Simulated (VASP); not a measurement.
# Ce2ClO2F (P4mm) in VASP: single point with PBEsol

Aim: the single point of Ce2ClO2F with PBEsol.

All numbers are computed with VASP 6.6.1; they aren't measurements. Logs are shortened: lines on timing, memory, paths and dates and some standing lists are left out, and cuts for length are marked.

## Step 1: The cell of the first run

Symmetry: P4mm, No. 99, tetragonal system. The conventional cell has a = 4.109 Å, b = 4.109 Å, c = 6.304 Å, α = 90.00°, β = 90.00°, γ = 90.00°. Ce (site symmetry 4mm) has 1 F at 2.41 Å and 4 O at 2.42 Å and 4 Cl at 3.11 Å within 3.2 Å. Ce (site symmetry 4mm) has 4 O at 2.32 Å and 1 Cl at 2.85 Å within 3.1 Å. Cl (site symmetry 4mm) has 6 Ce at 2.85 to 3.46 Å and 4 O at 3.15 Å and 4 F at 3.19 Å within 3.8 Å. F (site symmetry 4mm) has 5 Ce at 2.41 to 3.29 Å and 4 Cl at 3.19 Å and 4 O at 3.32 Å within 3.4 Å. Within 3.4 Å of O (site symmetry 2mm) lie 4 Ce at 2.32 to 2.42 Å and 4 O at 2.91 Å and 2 Cl at 3.15 Å and 2 F at 3.32 Å.

## Step 2: Single point, PBEsol, collinear spin, ferromagnetic start

The input, INCAR:

```
SYSTEM = Ce2ClO2F
PREC = Accurate
ENCUT = 520
EDIFF = 1E-6
ISMEAR = -1
SIGMA = 0.1
LREAL = .FALSE.
LASPH = .TRUE.
NELM = 150
ALGO = Normal
ISIF = 2
LWAVE = .FALSE.
LCHARG = .TRUE.
ISPIN = 2
MAGMOM = 1 1 0 0 0 0
LORBIT = 11
LMAXMIX = 6
GGA = PS
LELF = .TRUE.
LVHAR = .TRUE.
NBANDS = 38
```

The input, KPOINTS:

```
Automatic mesh
0
G
  7 7 5
  0 0 0
```

The input, POSCAR:

```
Ce2ClO2F
1.0
    4.1093859369      0.0000000000      0.0000000000
    0.0000000000      4.1093859369      0.0000000000
    0.0000000000      0.0000000000      6.3038461249
Ce Cl F O
2 1 1 2
Direct
    0.0000000000      0.5000000000      0.7957606864
    0.5000000000      0.0000000000      0.1697989604
    0.5000000000      0.0000000000      0.6213058248
    0.0000000000      0.5000000000      0.4137078812
    0.0000000000      0.0000000000     -0.0002866764
    0.5000000000      0.5000000000     -0.0002866764
```

Potentials or basis: VASP PAW PBE potentials, release 64 (Ce, Cl, F, O).

Run with:

```console
cat potpaw_PBE.64/Ce/POTCAR potpaw_PBE.64/Cl/POTCAR potpaw_PBE.64/F/POTCAR potpaw_PBE.64/O/POTCAR > POTCAR
mpirun -np 1 vasp_std > vasp.out
```

OUTCAR:

```text
SYSTEM = Ce2ClO2F
   PREC = Accurate
   ENCUT = 520
   EDIFF = 1E-6
   ISMEAR = -1
   LREAL = .FALSE.
   LASPH = .TRUE.
   NELM = 150
   ISIF = 2
   ISPIN = 2
   LORBIT = 11
   GGA = PS

 ion  position               nearest neighbor table
   1  0.000  0.500  0.796-   4 2.41   5 2.42   6 2.42   5 2.42   6 2.42
   2  0.500  0.000  0.170-   5 2.32   6 2.32   6 2.32   5 2.32   3 2.85
   3  0.500  0.000  0.621-   2 2.85
   4  0.000  0.500  0.414-   1 2.41
   5  0.000  0.000  1.000-   2 2.32   2 2.32   1 2.42   1 2.42
   6  0.500  0.500  1.000-   2 2.32   2 2.32   1 2.42   1 2.42

  LATTYP: Found a simple tetragonal cell.
 ALAT       =     4.1093859369
 C/A-ratio  =     1.5340117044

  Lattice vectors:

 A1 = (   4.1093859369,   0.0000000000,   0.0000000000)
 A2 = (   0.0000000000,   4.1093859369,   0.0000000000)
 A3 = (   0.0000000000,   0.0000000000,   6.3038461249)

Analysis of symmetry for initial positions (statically):
=====================================================================
 Subroutine PRICEL returns:
 Original cell was already a primitive cell.

 Routine SETGRP: Setting up the symmetry group for a
 simple tetragonal supercell.

 Subroutine GETGRP returns: Found  8 space group operations
 (whereof  4 operations were pure point group operations)
 out of a pool of 16 trial point group operations.

The static configuration has the point symmetry C_2v.
 The point group associated with its full space group is C_4v.

Analysis of symmetry for dynamics (positions and initial velocities):
=====================================================================
 Subroutine PRICEL returns:
 Original cell was already a primitive cell.

 Routine SETGRP: Setting up the symmetry group for a
 simple tetragonal supercell.

 Subroutine GETGRP returns: Found  8 space group operations
 (whereof  4 operations were pure point group operations)
 out of a pool of 16 trial point group operations.

The dynamic configuration has the point symmetry C_2v.
 The point group associated with its full space group is C_4v.

Analysis of structural, dynamic, and magnetic symmetry:
=====================================================================
 Subroutine PRICEL returns:
 Original cell was already a primitive cell.

 Routine SETGRP: Setting up the symmetry group for a
 simple tetragonal supercell.

 Subroutine GETGRP returns: Found  8 space group operations
 (whereof  4 operations were pure point group operations)
 out of a pool of 16 trial point group operations.

The overall configuration has the point symmetry C_2v.
 The point group associated with its full space group is C_4v.

 Subroutine INISYM returns: Found  8 space group operations
 (whereof  4 operations are pure point group operations),
 and found     1 'primitive' translations

----------------------------------------------------------------------------------------

                                     Primitive cell

  volume of cell :     106.4534

  direct lattice vectors                    reciprocal lattice vectors
     4.109385937  0.000000000  0.000000000     0.243345360  0.000000000  0.000000000
     0.000000000  4.109385937  0.000000000     0.000000000  0.243345360  0.000000000
     0.000000000  0.000000000  6.303846125     0.000000000  0.000000000  0.158633314

  length of vectors
     4.109385937  4.109385937  6.303846125     0.243345360  0.243345360  0.158633314

  position of ions in fractional coordinates (direct lattice)
     0.000000000  0.500000000  0.795760686
     0.500000000  0.000000000  0.169798960
     0.500000000  0.000000000  0.621305825
     0.000000000  0.500000000  0.413707881
     0.000000000  0.000000000  0.999713324
     0.500000000  0.500000000  0.999713324

  ion indices of the primitive-cell ions
   primitive index   ion index
                 1           1
                 2           2
                 3           3
                 4           4
                 5           5
                 6           6

----------------------------------------------------------------------------------------

 KPOINTS: Automatic mesh

Automatic generation of k-mesh.
 Grid dimensions read from file:
 generate k-points for:    7    7    5

 Generating k-lattice:

  Cartesian coordinates                     Fractional coordinates (reciprocal lattice)
     0.034763623  0.000000000  0.000000000     0.142857143  0.000000000  0.000000000
     0.000000000  0.034763623  0.000000000     0.000000000  0.142857143  0.000000000
     0.000000000  0.000000000  0.031726663     0.000000000  0.000000000  0.200000000

  Length of vectors
     0.034763623  0.034763623  0.031726663

  Shift w.r.t. Gamma in fractional coordinates (k-lattice)
     0.000000000  0.000000000  0.000000000

 Subroutine IBZKPT returns following result:
 ===========================================

 Found     30 irreducible k-points:

 Following reciprocal coordinates:
            Coordinates               Weight
  0.000000  0.000000  0.000000      1.000000
  0.142857  0.000000  0.000000      4.000000
  0.285714  0.000000  0.000000      4.000000
  0.428571  0.000000  0.000000      4.000000
  0.142857  0.142857  0.000000      4.000000
  0.285714  0.142857  0.000000      8.000000
[... 16 lines left out ...]
  0.285714  0.000000  0.400000      8.000000
  0.428571  0.000000  0.400000      8.000000
 [... further k-points ...]
   k-points           NKPTS =     30   k-points in BZ     NKDIM =     30   number of bands    NBANDS=     38
   number of dos      NEDOS =    301   number of ions     NIONS =      6
   total plane-waves  NPLWV =  49152
   dimension x,y,z NGX =    32 NGY =   32 NGZ =   48
   dimension x,y,z NGXF=    64 NGYF=   64 NGZF=   96
   ions per type =               2   1   1   2
   NGX,Y,Z   is equivalent  to a cutoff of  12.95, 12.95, 12.66 a.u.
   NGXF,Y,Z  is equivalent  to a cutoff of  25.89, 25.89, 25.32 a.u.
 SYSTEM =  Ce2ClO2F
   PREC   = accura    normal or accurate (medium, high low for compatibility)
   ISTART =      0    job   : 0-new  1-cont  2-samecut
   ICHARG =      2    charge: 1-file 2-atom 10-const
   ISPIN  =      2    spin polarized calculation?
   LNONCOLLINEAR =      F non collinear calculations
   LSORBIT =      F    spin-orbit coupling
   LASPH  =      T    aspherical Exc in radial PAW
   ENCUT  =  520.0 eV  38.22 Ry    6.18 a.u.   7.64  7.64 11.72*2*pi/ulx,y,z
   NELM   =    150;   NELMIN=  2; NELMDL= -5     # of ELM steps
   EDIFF  = 0.1E-05   stopping-criterion for ELM
   LREAL  =      F    real-space projection
   EDIFFG = 0.1E-04   stopping-criterion for IOM
   NSW    =      0    number of steps for IOM
   IBRION =     -1    ionic relax: 0-MD 1-quasi-New 2-CG
   NFREE  =      0    steps in history (QN), initial steepest desc. (CG)
   ISIF   =      2    stress and relaxation
   ISYM   =      2    0-nonsym 1-usesym 2-fastsym
   POTIM  = 0.5000    time-step for ionic-motion
   TEBEG  =    0.0;   TEEND  =   0.0 temperature during run
   PSTRESS=    0.0 pullay stress
   NELECT =      50.0000    total number of electrons
   NUPDOWN=      -1.0000    fix difference up-down
   EMIN   =  10.00;   EMAX   =-10.00  energy-range for DOS
   EFERMI =   0.00;   METHOD = LEGACY
   ISMEAR =    -1;   SIGMA  =   0.10  broadening in eV -4-tet -1-fermi 0-gaus
   EFERMI_NEDOS =   21; number of points for ismear=-14 and -15
   IALGO  =     38    algorithm
   IMIX   =      4    mixing-type and parameters
     AMIX     =   0.40;   BMIX     =  1.00
     AMIX_MAG =   1.60;   BMIX_MAG =  1.00
  volume/ion in A,a.u.               =      17.74       119.73
  Fermi-wavevector in a.u.,A,eV,Ry     =   1.272560  2.404790 22.033404  1.619410
  Thomas-Fermi vector in A             =   2.405432
   LORBIT       =     11    0 simple, 1 ext, 2 COOP (PROOUT), +10 PAW based schemes
   GGA     = PS    functional components
   LHFCALC =     F    Hartree Fock is set to
   AEXX    =    0.0000 exact exchange contribution
   IVDW    =     0    specifies the selected vdW correction
   LEPSILON=     F    determine dielectric tensor
   LRPA    =     F    only Hartree local field effects (RPA)
 spin polarized calculation
  energy-cutoff  :      520.00
  volume of cell :      106.45
 maximum number of plane-waves:      2891
 NGX is ok and might be reduce to    32
   NGX = 15   NGY = 15   NGZ = 23

 number of electron      50.0000020 magnetization       1.9819832

 Free energy of the ion-electron system (eV)
  ---------------------------------------------------
  ext. energy  EPLUGINS =         0.00000000
  ---------------------------------------------------
  free energy    TOTEN  =       -47.04563079 eV

  energy without entropy =      -46.59502529  energy(sigma->0) =      -46.82032804

 E-fermi :   7.0327     XC(G=0): -10.3502

 val. band max:        7.0273222430   @ k =   0.0000   0.0000   0.4000
 cond. band min:       7.0348762231   @ k =   0.1429   0.1429   0.4000
 fundamental gap:      0.0075539801
 Fermi energy:         7.0327061344

 spin component 1

 k-point     1 :       0.0000    0.0000    0.0000
  band No.  band energies     occupation
      1     -28.3254      1.00000
      2     -28.1505      1.00000
      3     -16.8694      1.00000
      4     -13.6494      1.00000
      5     -12.0965      1.00000
      6     -11.3166      1.00000
[... 29 lines left out ...]
     36       7.3551      0.03826
     37       7.5645      0.00488

 k-point     2 :       0.1429    0.0000    0.0000
  band No.  band energies     occupation
      1     -28.3112      1.00000
      2     -28.1532      1.00000
      3     -16.8662      1.00000
      4     -13.6965      1.00000
      5     -12.6021      1.00000
      6     -11.2873      1.00000
[... 29 lines left out ...]
     36       7.3674      0.03399
     37       7.5150      0.00798
[... 838 lines left out ...]
     36       7.4138      0.02164
     37       7.4727      0.01213

 k-point    24 :       0.4286    0.0000    0.4000
  band No.  band energies     occupation
      1     -28.2286      1.00000
      2     -28.1879      1.00000
      3     -16.8694      1.00000
      4     -13.8540      1.00000
      5     -13.6476      1.00000
      6     -11.1336      1.00000
[... 29 lines left out ...]
     36       7.4716      0.01226
     37       7.4986      0.00938

 [... further k-points ...]

 spin component 2

 k-point     1 :       0.0000    0.0000    0.0000
  band No.  band energies     occupation
      1     -27.8730      1.00000
      2     -27.6882      1.00000
      3     -16.8663      1.00000
      4     -13.5485      1.00000
      5     -12.1310      1.00000
      6     -10.9746      1.00000
[... 29 lines left out ...]
     36       7.9334      0.00012
     37       8.1703      0.00001

 k-point     2 :       0.1429    0.0000    0.0000
  band No.  band energies     occupation
      1     -27.8578      1.00000
      2     -27.6911      1.00000
      3     -16.8633      1.00000
      4     -13.5958      1.00000
      5     -12.5466      1.00000
      6     -11.0388      1.00000
[... 29 lines left out ...]
     36       7.9605      0.00009
     37       8.1225      0.00002
[... 838 lines left out ...]
     36       8.0430      0.00004
     37       8.0810      0.00003

 k-point    24 :       0.4286    0.0000    0.4000
  band No.  band energies     occupation
      1     -27.7685      1.00000
      2     -27.7296      1.00000
      3     -16.8661      1.00000
      4     -13.7576      1.00000
      5     -13.5413      1.00000
      6     -10.9292      1.00000
[... 29 lines left out ...]
     36       8.0716      0.00003
     37       8.1113      0.00002

 [... further k-points ...]

 [bands above 37 left out]

------------------------ aborting loop because EDIFF is reached ----------------------------------------

  FORCE on cell =-STRESS in cart. coord.  units (eV):
  Direction    XX          YY          ZZ          XY          YZ          ZX
  --------------------------------------------------------------------------------------
  -------------------------------------------------------------------------------------
  Total       -3.2274490     -3.2274490     -3.1281974      0.0000000      0.0000000      0.0000000
  in kB      -48.5747425    -48.5747425    -47.0809549      0.0000000      0.0000000      0.0000000
  external PRESSURE =     -48.0768133 kB  Pullay stress =       0.0000000 kB

 VOLUME and BASIS-vectors are now :
 -----------------------------------------------------------------------------
  energy-cutoff  :      520.00
  volume of cell :      106.45
      direct lattice vectors                 reciprocal lattice vectors
     4.109385937  0.000000000  0.000000000     0.243345360  0.000000000  0.000000000
     0.000000000  4.109385937  0.000000000     0.000000000  0.243345360  0.000000000
     0.000000000  0.000000000  6.303846125     0.000000000  0.000000000  0.158633314

 POSITION                                       TOTAL-FORCE (eV/Angst)
 -----------------------------------------------------------------------------------
      0.00000      2.05469      5.01635         0.000000      0.000000      0.157035
      2.05469      0.00000      1.07039         0.000000      0.000000     -0.246779
      2.05469      0.00000      3.91662         0.000000      0.000000      0.052236
      0.00000      2.05469      2.60795         0.000000      0.000000      0.137936
      0.00000      0.00000      6.30204         0.000000      0.000000     -0.050214
      2.05469      2.05469      6.30204         0.000000      0.000000     -0.050214
 -----------------------------------------------------------------------------------
    total drift:                                0.000000     -0.000000     -0.001115

  FREE ENERGIE OF THE ION-ELECTRON SYSTEM (eV)
  ---------------------------------------------------
  free  energy   TOTEN  =       -47.0456307910 eV

  energy  without entropy=      -46.5950252883  energy(sigma->0) =      -46.82032804

 total charge

# of ion       s       p       d       f       tot
--------------------------------------------------
    1        2.023   5.738   0.631   1.202   9.594
    2        2.032   5.728   0.708   1.207   9.675
    3        1.585   3.549   0.000   0.000   5.134
    4        1.733   4.306   0.000   0.000   6.039
    5        1.563   3.440   0.000   0.000   5.003
    6        1.563   3.440   0.000   0.000   5.003
--------------------------------------------------
tot         10.500  26.201   1.338   2.409  40.449

 magnetization (x)

# of ion       s       p       d       f       tot
--------------------------------------------------
    1       -0.003  -0.004   0.028   0.953   0.974
    2       -0.002  -0.004   0.021   0.915   0.930
    3       -0.000  -0.008   0.000   0.000  -0.008
    4        0.000  -0.003   0.000   0.000  -0.003
    5       -0.001  -0.024   0.000   0.000  -0.025
    6       -0.001  -0.024   0.000   0.000  -0.025
--------------------------------------------------
tot         -0.007  -0.067   0.048   1.868   1.843
```

It took 13 min on 1 thread of Intel Xeon Platinum 8375C at 2.90GHz (Ice Lake), shared host; peak memory 0.38 GiB.

Results:

| Item | Value |
| --- | --- |
| Free energy | -47.0456 eV |
| Pressure | -4.8 GPa |
| Largest force | 0.247 eV/Å |
| Band gap on the k mesh | zero (filled and empty bands overlap) |
| Net moment | 1.98 μB per cell |
| Site moments | Ce +0.97, +0.93; Cl -0.01; F -0.00; O -0.03 μB |
| Valence electrons inside the program's atomic spheres | Ce 9.59, 9.68; Cl 5.13; F 6.04; O 5.00 |

Forces in eV/Å, atoms in the order of the input:
```
Ce   0.000  0.000  0.157
Ce   0.000  0.000 -0.247
Cl   0.000  0.000  0.052
F    0.000  0.000  0.138
O    0.000  0.000 -0.050
O    0.000  0.000 -0.050
```

Levels at points of the mesh, in eV from the Fermi level:
Spin up:
```tsv
k point	band 21	band 22	band 23	band 24	band 25	band 26	band 27	band 28
(0.00, 0.00, 0.00)	-5.02	-4.73	-4.07	-4.07	-0.30	-0.05	0.04	0.10
```
Spin down:
```csv
k point,band 20,band 21,band 22,band 23,band 24,band 25,band 26,band 27,band 28,band 29
"(0.00, 0.00, 0.00)",-5.01,-5.01,-4.71,-4.06,-4.06,0.23,0.56,0.66,0.72,0.79
```

Caveat: the magnetic or orbital state may not be the lowest; the cell stands under tension; the PAW data sets were made with another functional, which shifts forces and pressure a little; spin-orbit coupling is left out, which moves the levels of the heavy elements; semilocal functionals describe open f shells poorly, which spoils levels, moments and volumes. The state reached can hang on the start; a lower one may exist.
